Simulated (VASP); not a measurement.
MoOs: single point with PBEsol

Crystal: MoOs.

```
CELL_PARAMETERS angstrom
2.90249 0.00000 0.00000
-1.45125 2.51363 0.00000
0.00000 0.00000 4.57705
ATOMIC_POSITIONS crystal
Mo 0.33333 0.66667 0.00000
Os 0.66667 0.33333 0.50000
```

The cell comes from a database or a generator and needn't be the stable form of this composition.

The cell isn't the ideal one: Ru replaced by Mo, lengths x 1.017, strained and moved within the space group.

* Program: VASP 6.6.1
* Task: single point
* Functional: PBEsol
* Potentials or basis: VASP PAW PBE potentials, release 64 (Mo_sv, Os)
* Cutoff: 520 eV
* k mesh: 18 × 18 × 10
* Occupations: gaussian, width 0.1 eV
* Spin: no spin polarisation

* Pressure: -34.0 GPa
* Band gap on the k mesh: none (metal or under the smearing width)

Stress tensor (GPa, compression positive):
```
-35.46   0.00   0.00
  0.00 -35.46   0.00
  0.00   0.00 -31.11
```

Levels at points of the mesh, in eV from the Fermi level:
| k point | band 7 | band 8 | band 9 | band 10 | band 11 | band 12 | band 13 | band 14 | band 15 | band 16 |
| --- | --- | --- | --- | --- | --- | --- | --- | --- | --- | --- |
| (0.00, 0.00, 0.00) | -1.74 | -1.74 | -1.03 | -0.28 | -0.28 | -0.24 | -0.24 | 1.12 | 2.66 | 2.66 |
| (0.50, 0.00, 0.00) | -4.19 | -1.79 | -1.35 | -0.91 | -0.35 | 2.06 | 3.36 | 3.73 | 4.45 | 5.92 |
| (0.00, 0.00, 0.50) | -2.18 | -1.97 | -1.97 | -1.30 | -1.17 | -1.17 | 1.50 | 1.50 | 2.36 | 2.36 |
| (0.50, 0.00, 0.50) | -3.46 | -2.84 | -0.43 | 0.53 | 0.77 | 1.44 | 2.17 | 3.38 | 3.73 | 4.19 |

Wall time 100 s on 1 thread of Intel(R) Xeon(R) Platinum 8259CL CPU @ 2.50GHz (Skylake/Cascade Lake) (shared host), peak memory 0.27 GiB.

Caveat: the cell as given lies far from equilibrium; so large a pressure means that the cell lies far from this level's equilibrium, or that cutoff or potentials fall short; the potentials were made for another functional, which shifts forces and pressure. The run has no spin-orbit coupling, so splittings on Os are missing.
